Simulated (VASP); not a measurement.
# Li2Se: Li into a neighbouring Li vacancy, part 2 of 5

Aim: the barrier for one hop in Li2Se: Li into a neighbouring Li vacancy. The start is a cell from a database of measured crystal structures.

VASP 6.6.1; PBEsol; plane waves and PAW (Se, Li).

So far. Step 2 (Relax the host): The run ended after 3 ionic steps, 0.003 eV below its first step, once forces and stress met EDIFFG = -0.02.

### Step 3. Relax the start

System of this step: Li23Se12. The cell holds 35 atoms: 12 Se and 23 Li. Its edges and angles: a = 8.440 Å, b = 8.440 Å, c = 12.660 Å, α = 60.0°, β = 60.0°, γ = 60.0°. It derives from Li2Se. Nearest the centre at fractional (0.250, 0.250, 0.333): Li25 at 1.49 Å, Se5 at 2.10 Å, Se8 at 2.13 Å, Li18 at 3.33 Å, Li28 at 3.33 Å, Li15 at 3.34 Å, Li31 at 3.34 Å, Li30 at 3.34 Å. The cell carries charge −1.

A path needs two true minima; the start is relaxed with symmetry off.

This cell carries charge -1, set by NELECT and balanced by a uniform background.

INCAR

```
SYSTEM = Li23Se12
PREC = Normal
ENCUT = 280
EDIFF = 1E-05
NELM = 120
ISMEAR = 0
SIGMA = 0.05
LREAL = Auto
ALGO = Fast
GGA = PS
NELECT = 96
NBANDS = 72
LORBIT = 11
LWAVE = .FALSE.
LCHARG = .FALSE.
NCORE = 6
IBRION = 2
NSW = 60
ISIF = 2
EDIFFG = -0.05
POTIM = 0.4
MAXMIX = 40
ISYM = 0
```

POSCAR

```
Li23Se12
1.0
    0.0000000000      5.9681962232      5.9681962232
    5.9681962232      0.0000000000      5.9681962232
    8.9522943348      8.9522943348      0.0000000000
Se Li
12 23
Direct
    0.0013512810     -0.0002439546      0.0009346936
    0.0044483921     -0.0029525479      0.3323903617
    0.0024842409     -0.0012625237      0.6663087612
    0.0004708336      0.5013612542     -0.0002503920
    0.0001531867      0.4982311851      0.3328672576
   -0.0014268647      0.5004468140      0.6677066516
    0.5008928299     -0.0008655447     -0.0011698039
    0.5043168672     -0.0009432371      0.3333464435
    0.5010847116     -0.0016703897      0.6617233489
    0.5014295028      0.4992987639     -0.0004757097
    0.4939555196      0.5047790897      0.3348786612
    0.4987718144      0.5034501747      0.6689302331
    0.3733804084      0.3771807821      0.5807311554
    0.3716160751      0.3760943666      0.9161806334
    0.3733730798      0.8762976081      0.2489739777
    0.3740513240      0.8742520439      0.5840452859
    0.3760359364      0.8750392571      0.9179669666
    0.8767567159      0.3715629104      0.2504634142
    0.8732633265      0.3798011411      0.5820966738
    0.8724153247      0.3765327679      0.9155999984
    0.8737207206      0.8729878725      0.2514622863
    0.8764078089      0.8720280682      0.5828406787
    0.8731153879      0.8713593669      0.9196198901
    0.1261271949      0.1228757641      0.0853178100
    0.1280436414      0.1228056822      0.4163181334
    0.1204376214      0.1245966629      0.7522703517
    0.1257364142      0.6268617706      0.0818463818
    0.1199404392      0.6260544543      0.4163962854
    0.1235853894      0.6242690935      0.7524617124
    0.6265331712      0.1250364968      0.0833066590
    0.6238026786      0.1258795425      0.4180378863
    0.6234312456      0.1190259251      0.7534044334
    0.6228993762      0.6223241423      0.0848074735
    0.6247961699      0.6280939657      0.4153475499
    0.6283738652      0.6257105971      0.7492456878
```

KPOINTS

```
Automatic mesh
0
Gamma
2 2 1
0 0 0
```

PAW data sets: Se and Li (PBE family, release 64).

Launch:

```
mpirun -np 6 vasp_std
```

The log of the run:

```text
[banner, memory and clock lines left out]
running    6 mpi-ranks, on    1 nodes
 distrk:  each k-point on    6 cores,    1 groups
 distr:  one band on    6 cores,    1 groups

 POSCAR found type information on POSCAR SeLi
 POSCAR found :  2 types and      35 ions
 [... a notice as in an earlier step ...]

 [... a notice as in an earlier step ...]

 LDA part: xc-table for (Slater+PW92), standard interpolation
|                                                                             |
|           W    W    AA    RRRRR   N    N  II  N    N   GGGG   !!!           |
|           W    W   A  A   R    R  NN   N  II  NN   N  G    G  !!!           |
|           W    W  A    A  R    R  N N  N  II  N N  N  G       !!!           |
|           W WW W  AAAAAA  RRRRR   N  N N  II  N  N N  G  GGG   !            |
|           WW  WW  A    A  R   R   N   NN  II  N   NN  G    G                |
|           W    W  A    A  R    R  N    N  II  N    N   GGGG   !!!           |
|                                                                             |
|     Your reciprocal lattice and k-lattice belong to different lattice       |
|     classes:                                                                |
|                                                                             |
|        The reciprocal lattice is body-centered orthorhombic,                |
|        whereas your k-lattice is base-centered monoclinic.                  |
|                                                                             |
|     Results are often still useful ...                                      |
|                                                                             |

 POSCAR, INCAR and KPOINTS ok, starting setup
 FFT: planning ... GRIDC
 FFT: planning ... GRID_SOFT
 FFT: planning ... GRID
 WAVECAR not read
 entering main loop
       N       E                     dE             d eps       ncg     rms          rms(c)
DAV:   1     0.269178032179E+03    0.26918E+03   -0.23875E+04   576   0.647E+02
DAV:   2    -0.994617205565E+02   -0.36864E+03   -0.35119E+03   728   0.136E+02
DAV:   3    -0.134313264502E+03   -0.34852E+02   -0.34700E+02   736   0.458E+01
DAV:   4    -0.134930717686E+03   -0.61745E+00   -0.61673E+00   712   0.704E+00
DAV:   5    -0.134941074584E+03   -0.10357E-01   -0.10353E-01   728   0.875E-01BRMIX: very serious problems
 the old and the new charge density differ
 old charge density:    95.00000 new   95.99999
    0.892E+00
RMM:   6    -0.132350648461E+03    0.25904E+01   -0.40731E+00   576   0.367E+00    0.541E+00
RMM:   7    -0.132080298718E+03    0.27035E+00   -0.34920E+00   576   0.343E+00    0.235E+00
RMM:   8    -0.132087936304E+03   -0.76376E-02   -0.40075E-01   576   0.136E+00    0.681E-01
RMM:   9    -0.132075123690E+03    0.12813E-01   -0.46808E-02   576   0.507E-01    0.285E-01
RMM:  10    -0.132082150059E+03   -0.70264E-02   -0.32062E-02   576   0.343E-01    0.503E-01
RMM:  11    -0.132077344338E+03    0.48057E-02   -0.10794E-02   576   0.213E-01    0.679E-02
RMM:  12    -0.132077388821E+03   -0.44483E-04   -0.22732E-03   576   0.109E-01    0.198E-02
RMM:  13    -0.132077433760E+03   -0.44939E-04   -0.35579E-04   576   0.444E-02    0.245E-02
RMM:  14    -0.132077415880E+03    0.17880E-04   -0.41578E-05   498   0.180E-02    0.155E-02
RMM:  15    -0.132077414126E+03    0.17547E-05   -0.11478E-05   385   0.806E-03
   1 F= -.13207741E+03 E0= -.13207741E+03  d E =-.132077E+03
 curvature:   0.00 expect dE= 0.000E+00 dE for cont linesearch  0.000E+00
 trial: gam= 0.00000 g(F)=  0.902E-01 g(S)=  0.000E+00 ort = 0.000E+00 (trialstep = 0.100E+01)
 search vector abs. value=  0.902E-01
 bond charge predicted
       N       E                     dE             d eps       ncg     rms          rms(c)
DAV:   1    -0.132153839013E+03   -0.76423E-01   -0.11734E+00   656   0.278E+00    0.479E-01
RMM:   2    -0.132181257042E+03   -0.27418E-01   -0.15849E-01   576   0.907E-01    0.847E-01
RMM:   3    -0.132162430794E+03    0.18826E-01   -0.23971E-02   576   0.393E-01    0.462E-01
RMM:   4    -0.132160292159E+03    0.21386E-02   -0.53198E-02   576   0.437E-01    0.189E-01
RMM:   5    -0.132160493200E+03   -0.20104E-03   -0.36242E-03   576   0.178E-01    0.226E-01
RMM:   6    -0.132159299770E+03    0.11934E-02   -0.13546E-03   576   0.817E-02    0.840E-02
RMM:   7    -0.132159200445E+03    0.99325E-04   -0.95732E-04   576   0.621E-02    0.271E-02
RMM:   8    -0.132159213848E+03   -0.13403E-04   -0.12009E-04   545   0.281E-02    0.261E-02
RMM:   9    -0.132159210517E+03    0.33314E-05   -0.16704E-05   388   0.107E-02
   2 F= -.13215921E+03 E0= -.13215921E+03  d E =-.817964E-01
[...]
3 F= -.13230358E+03 E0= -.13230358E+03  d E =-.226164E+00
[...]
4 F= -.13231912E+03 E0= -.13231912E+03  d E =-.241707E+00
[...]
5 F= -.13234437E+03 E0= -.13234437E+03  d E =-.252527E-01
[...]
6 F= -.13237517E+03 E0= -.13237517E+03  d E =-.560458E-01
[...]
7 F= -.13238236E+03 E0= -.13238236E+03  d E =-.719352E-02
[...]
8 F= -.13238645E+03 E0= -.13238645E+03  d E =-.112792E-01
 curvature:  -4.51 expect dE=-0.475E-02 dE for cont linesearch -0.197E-05
 trial: gam= 0.37790 g(F)=  0.106E-02 g(S)=  0.000E+00 ort =-0.405E-04 (trialstep = 0.381E+01)
 search vector abs. value=  0.156E-02
 bond charge predicted
       N       E                     dE             d eps       ncg     rms          rms(c)
DAV:   1    -0.132388150312E+03   -0.17065E-02   -0.25053E-01   704   0.130E+00    0.219E-01
RMM:   2    -0.132393400825E+03   -0.52505E-02   -0.32265E-02   576   0.422E-01    0.542E-01
RMM:   3    -0.132389396116E+03    0.40047E-02   -0.10284E-02   576   0.220E-01    0.124E-01
RMM:   4    -0.132389452337E+03   -0.56221E-04   -0.22743E-03   576   0.104E-01    0.121E-01
RMM:   5    -0.132389358662E+03    0.93675E-04   -0.79288E-04   576   0.626E-02    0.980E-02
RMM:   6    -0.132389370734E+03   -0.12072E-04   -0.23556E-04   576   0.350E-02    0.718E-02
RMM:   7    -0.132389332015E+03    0.38719E-04   -0.48722E-05   550   0.182E-02    0.483E-02
RMM:   8    -0.132389327323E+03    0.46914E-05   -0.15899E-05   389   0.944E-03
   9 F= -.13238933E+03 E0= -.13238933E+03  d E =-.288135E-02
 trial-energy change:   -0.002881  1 .order   -0.002877   -0.003964   -0.001789
 step:   6.9484(harm=  6.9484)  dis= 0.01380  next Energy=  -132.390058 (dE=-0.361E-02)
 reached required accuracy - stopping structural energy minimisation
```

Wall time 65 s (6 MPI ranks of AMD EPYC 7R43, shared host); peak memory 0.63 GiB.

From OUTCAR (step 3):

```text
NELECT = 96

 ion  position               nearest neighbor table
   1  0.001  1.000  0.001-  27 2.57  26 2.57  24 2.58  17 2.58  30 2.58  21 2.59  20 2.60  23 2.61

 Found      4 irreducible k-points:

   k-points           NKPTS =      4   k-points in BZ     NKDIM =      4   number of bands    NBANDS=     72

   dimension x,y,z NGX =    36 NGY =   36 NGZ =   54
   dimension x,y,z NGXF=    72 NGYF=   72 NGZF=  108

   ENCUT  =  280.0 eV  20.58 Ry    4.54 a.u.  11.52 11.52 17.27*2*pi/ulx,y,z

 E-fermi :   1.0819

 k-point     1 :       0.0000    0.0000    0.0000
  band No.  band energies     occupation
    ...
     44       0.4781      2.00000
     45       0.4841      2.00000
     46       0.7839      2.00000
     47       0.8331      2.00000
     48       0.8351      2.00000
     49       3.5955      0.00000
     50       4.0432      0.00000
     51       4.2899      0.00000
     52       4.2940      0.00000
     53       4.4774      0.00000
    ...

 k-point     2 :       0.5000    0.0000    0.0000
  band No.  band energies     occupation
    ...
     44       0.1822      2.00000
     45       0.4355      2.00000
     46       0.4425      2.00000
     47       0.5718      2.00000
     48       0.6281      2.00000
     49       4.7069      0.00000
     50       4.7695      0.00000
     51       5.0054      0.00000
     52       5.1147      0.00000
     53       5.1341      0.00000
    ...

  Total        5.2982286      5.2966304      3.9655036      0.9103076      0.0857633      0.0838724
  in kB       13.3103887     13.3063737      9.9622720      2.2869054      0.2154575      0.2107071
  external PRESSURE =      12.1930115 kB  Pullay stress =       0.0000000 kB

  energy-cutoff  :      280.00
  volume of cell :      637.75
      direct lattice vectors                 reciprocal lattice vectors
     0.000000000  5.968196223  5.968196223    -0.083777406  0.083777406  0.083777406
     5.968196223  0.000000000  5.968196223     0.083777406 -0.083777406  0.083777406
     8.952294335  8.952294335  0.000000000     0.055851604  0.055851604 -0.055851604

 POSITION                                       TOTAL-FORCE (eV/Angst)
 -----------------------------------------------------------------------------------
      5.97397      5.97615     11.92544         0.005629      0.000280      0.001801
      2.97871      2.98136      0.00442         0.000832     -0.007851      0.001093
     11.93482      5.96818      5.96737         0.006123      0.001598     -0.011665
      2.99363      5.97530      8.94045         0.005351      0.005994     -0.020528
      6.01305      8.92420      8.90339         0.006832     -0.011512     -0.005988
      8.93295      5.96025      2.99715        -0.005055     -0.003596      0.013015
      5.97194      2.99297      8.94029         0.014474      0.011308     -0.013868
      8.92244      6.01370      8.90681         0.000303      0.001048     -0.011388
      5.96080      8.93008      3.00152         0.001427      0.003060      0.001809
     11.87776     11.87849      6.02887        -0.012976     -0.016915      0.012314
      6.01221      6.00936      5.99917        -0.003652      0.007739      0.022880
      8.96348      8.96077      5.94357        -0.004240      0.000826     -0.008925
      7.44953      7.44528      4.51128         0.002195      0.005219     -0.006773
     10.45315     10.45616      4.48173         0.000886     -0.004719     -0.001844
      7.47196      4.53224      7.45378        -0.014858     -0.005022      0.002484
     10.41184      7.45258      7.46971         0.015958     -0.001070     -0.013665
     13.41185     10.44482      7.45964        -0.008078     -0.009425      0.002796
      4.53146      7.46982      7.45039        -0.001893     -0.009223      0.005036
      7.45078     10.41176      7.46440         0.004670      0.014434     -0.006318
     10.44468     13.41184      7.45910        -0.007073     -0.003287      0.002805
      7.47071      7.47058     10.38987        -0.007439     -0.000551      0.000747
     10.41631     10.41464     10.47380        -0.007612     -0.003727      0.014762
     13.45431     13.45536     10.41634         0.010464      0.010693     -0.008672
      1.50135      1.50319      1.47524        -0.006064     -0.007615      0.007434
      4.46491      4.46362      1.64818         0.000692      0.009586     -0.001456
      7.46164      7.45998      1.48913        -0.003611      0.000578     -0.005727
      4.48165      1.65301      4.46252        -0.011661      0.004130      0.019405
      7.29436      4.46538      4.48764         0.006120      0.002851     -0.006747
     10.44923      7.46472      4.46039         0.010675     -0.006084      0.001293
      1.65275      4.48354      4.46755         0.000262     -0.012557      0.012145
      4.46448      7.29561      4.48765         0.009400      0.002231      0.000085
      7.46635     10.44788      4.46402        -0.010847      0.010985     -0.003943
      4.48163      4.48013      7.28345        -0.006459     -0.004274      0.002812
      7.45800      7.45625      7.45677         0.007455      0.012989     -0.012563
     10.43108     10.42921      7.46910         0.001771      0.001879      0.015354
 -----------------------------------------------------------------------------------
    total drift:                                0.000250      0.004325     -0.000326

  FREE ENERGIE OF THE ION-ELECTRON SYSTEM (eV)
  ---------------------------------------------------
  free  energy   TOTEN  =      -132.3893273235 eV

  energy  without entropy=     -132.3893273235  energy(sigma->0) =     -132.38932732

 total charge
# of ion       s       p       d       tot
------------------------------------------
    1        1.423   2.497   0.004   3.924
    2        1.423   2.498   0.004   3.925
    3        1.422   2.498   0.004   3.925
    4        1.423   2.498   0.004   3.924
    5        1.422   2.520   0.004   3.946
    6        1.422   2.502   0.004   3.928
    7        1.423   2.498   0.004   3.924
    8        1.422   2.520   0.004   3.946
    9        1.422   2.501   0.004   3.928
   10        1.422   2.514   0.004   3.941
   11        1.422   2.521   0.004   3.947
   12        1.422   2.510   0.005   3.936
   13        0.094   0.170   0.000   0.263
   14        0.093   0.168   0.000   0.261
   15        0.094   0.170   0.000   0.263
   16        0.092   0.166   0.000   0.259
   17        0.092   0.165   0.000   0.257
   18        0.093   0.169   0.000   0.263
   19        0.092   0.166   0.000   0.259
   20        0.092   0.165   0.000   0.257
   21        0.093   0.169   0.000   0.262
   22        0.090   0.160   0.000   0.250
   23        0.090   0.160   0.000   0.250
   24        0.091   0.165   0.000   0.256
   25        0.089   0.158   0.000   0.247
   26        0.091   0.162   0.000   0.253
   27        0.088   0.153   0.000   0.241
   28        0.090   0.159   0.000   0.249
   29        0.091   0.163   0.000   0.254
   30        0.088   0.153   0.000   0.241
   31        0.090   0.159   0.000   0.249
   32        0.091   0.163   0.000   0.254
   33        0.088   0.155   0.000   0.243
   34        0.103   0.191   0.000   0.294
   35        0.095   0.173   0.000   0.269
--------------------------------------------------
tot         19.177  33.859   0.051  53.087

[... 1 part as in an earlier step ...]

[... 4 further parts left out ...]
```

The steps of the relaxation:

| step | energy less that of the first step (eV) | largest force (eV/Å) |
| --- | --- | --- |
| 1 | 0.0000 | 0.4431 |
| 2 | -0.0818 | 0.3734 |
| 3 | -0.2262 | 0.2240 |
| 4 | -0.2417 | 0.2084 |
| 5 | -0.2670 | 0.1544 |
| 6 | -0.2978 | 0.0757 |
| 7 | -0.3049 | 0.0549 |
| 8 | -0.3090 | 0.0767 |
| 9 | -0.3119 | 0.0246 |

The atoms that moved most (Å):

| atom | dx | dy | dz | length |
| --- | --- | --- | --- | --- |
| Li28 | -0.170 | 0.022 | 0.035 | 0.175 |
| Li31 | -0.029 | -0.170 | 0.013 | 0.173 |
| Li27 | 0.008 | 0.170 | -0.029 | 0.173 |
| Li30 | 0.161 | -0.002 | -0.018 | 0.162 |
| Li25 | 0.005 | -0.028 | 0.151 | 0.154 |
| Li33 | 0.008 | 0.003 | -0.148 | 0.149 |
| Se10 | -0.050 | -0.062 | 0.056 | 0.098 |
| Li15 | 0.013 | 0.075 | -0.004 | 0.076 |

Final coordinates:

```
Se Li
1.0
     0.00000    5.96820    5.96820
     5.96820    0.00000    5.96820
     8.95229    8.95229    0.00000
Se Li
12 23
Cartesian
  0.0058 0.0080 -0.0110
  2.9787 2.9814 0.0044
  5.9666 5.9682 -0.0008
  2.9936 0.0071 2.9723
  6.0130 2.9560 2.9352
  8.9329 5.9602 2.9971
  0.0037 2.9930 2.9721
  2.9542 6.0137 2.9386
  5.9608 8.9301 3.0015
  2.9255 2.9262 6.0289
  6.0122 6.0094 5.9992
  8.9635 8.9608 5.9436
  7.4495 7.4453 4.5113
  10.4532 10.4562 4.4817
  7.4720 4.5322 7.4538
  10.4118 7.4526 7.4697
  13.4119 10.4448 7.4596
  4.5315 7.4698 7.4504
  7.4508 10.4118 7.4644
  10.4447 13.4118 7.4591
  7.4707 7.4706 10.3899
  10.4163 10.4146 10.4738
  13.4543 13.4554 10.4163
  1.5013 1.5032 1.4752
  4.4649 4.4636 1.6482
  7.4616 7.4600 1.4891
  4.4817 1.6530 4.4625
  7.2944 4.4654 4.4876
  10.4492 7.4647 4.4604
  1.6528 4.4835 4.4676
  4.4645 7.2956 4.4876
  7.4664 10.4479 4.4640
  4.4816 4.4801 7.2834
  7.4580 7.4562 7.4568
  10.4311 10.4292 7.4691
```

A gap read on the k-mesh alone can miss the band edges.

Numbers from this step:

```yaml
electronic_cycles: 81
electrons: 96
free_energy_toten: -132.3893 eV
fermi_energy: 1.082 eV
gap_on_the_k_mesh: 2.760 eV
least_direct_gap_on_the_k_mesh: 2.760 eV
```

The run ended after 9 ionic steps, 0.312 eV below its first step, once the forces on the free atoms met EDIFFG = -0.05.

[end of part 2 of 5]

[Lines on the potential files, build, host, timing and source positions are cut from VASP's logs without a mark.]

[Logs are printed without paths, hosts, clocks, repeated set-up lines and the standing remarks that a program may print on its own settings, such as how far it seeks lower states.]

[Hosts, paths, dates, database ids (printed as entryN), source tags and the programs' standing remarks are cut or masked in the printed files.]

[Runs that stopped without an error message from VASP are left out.]
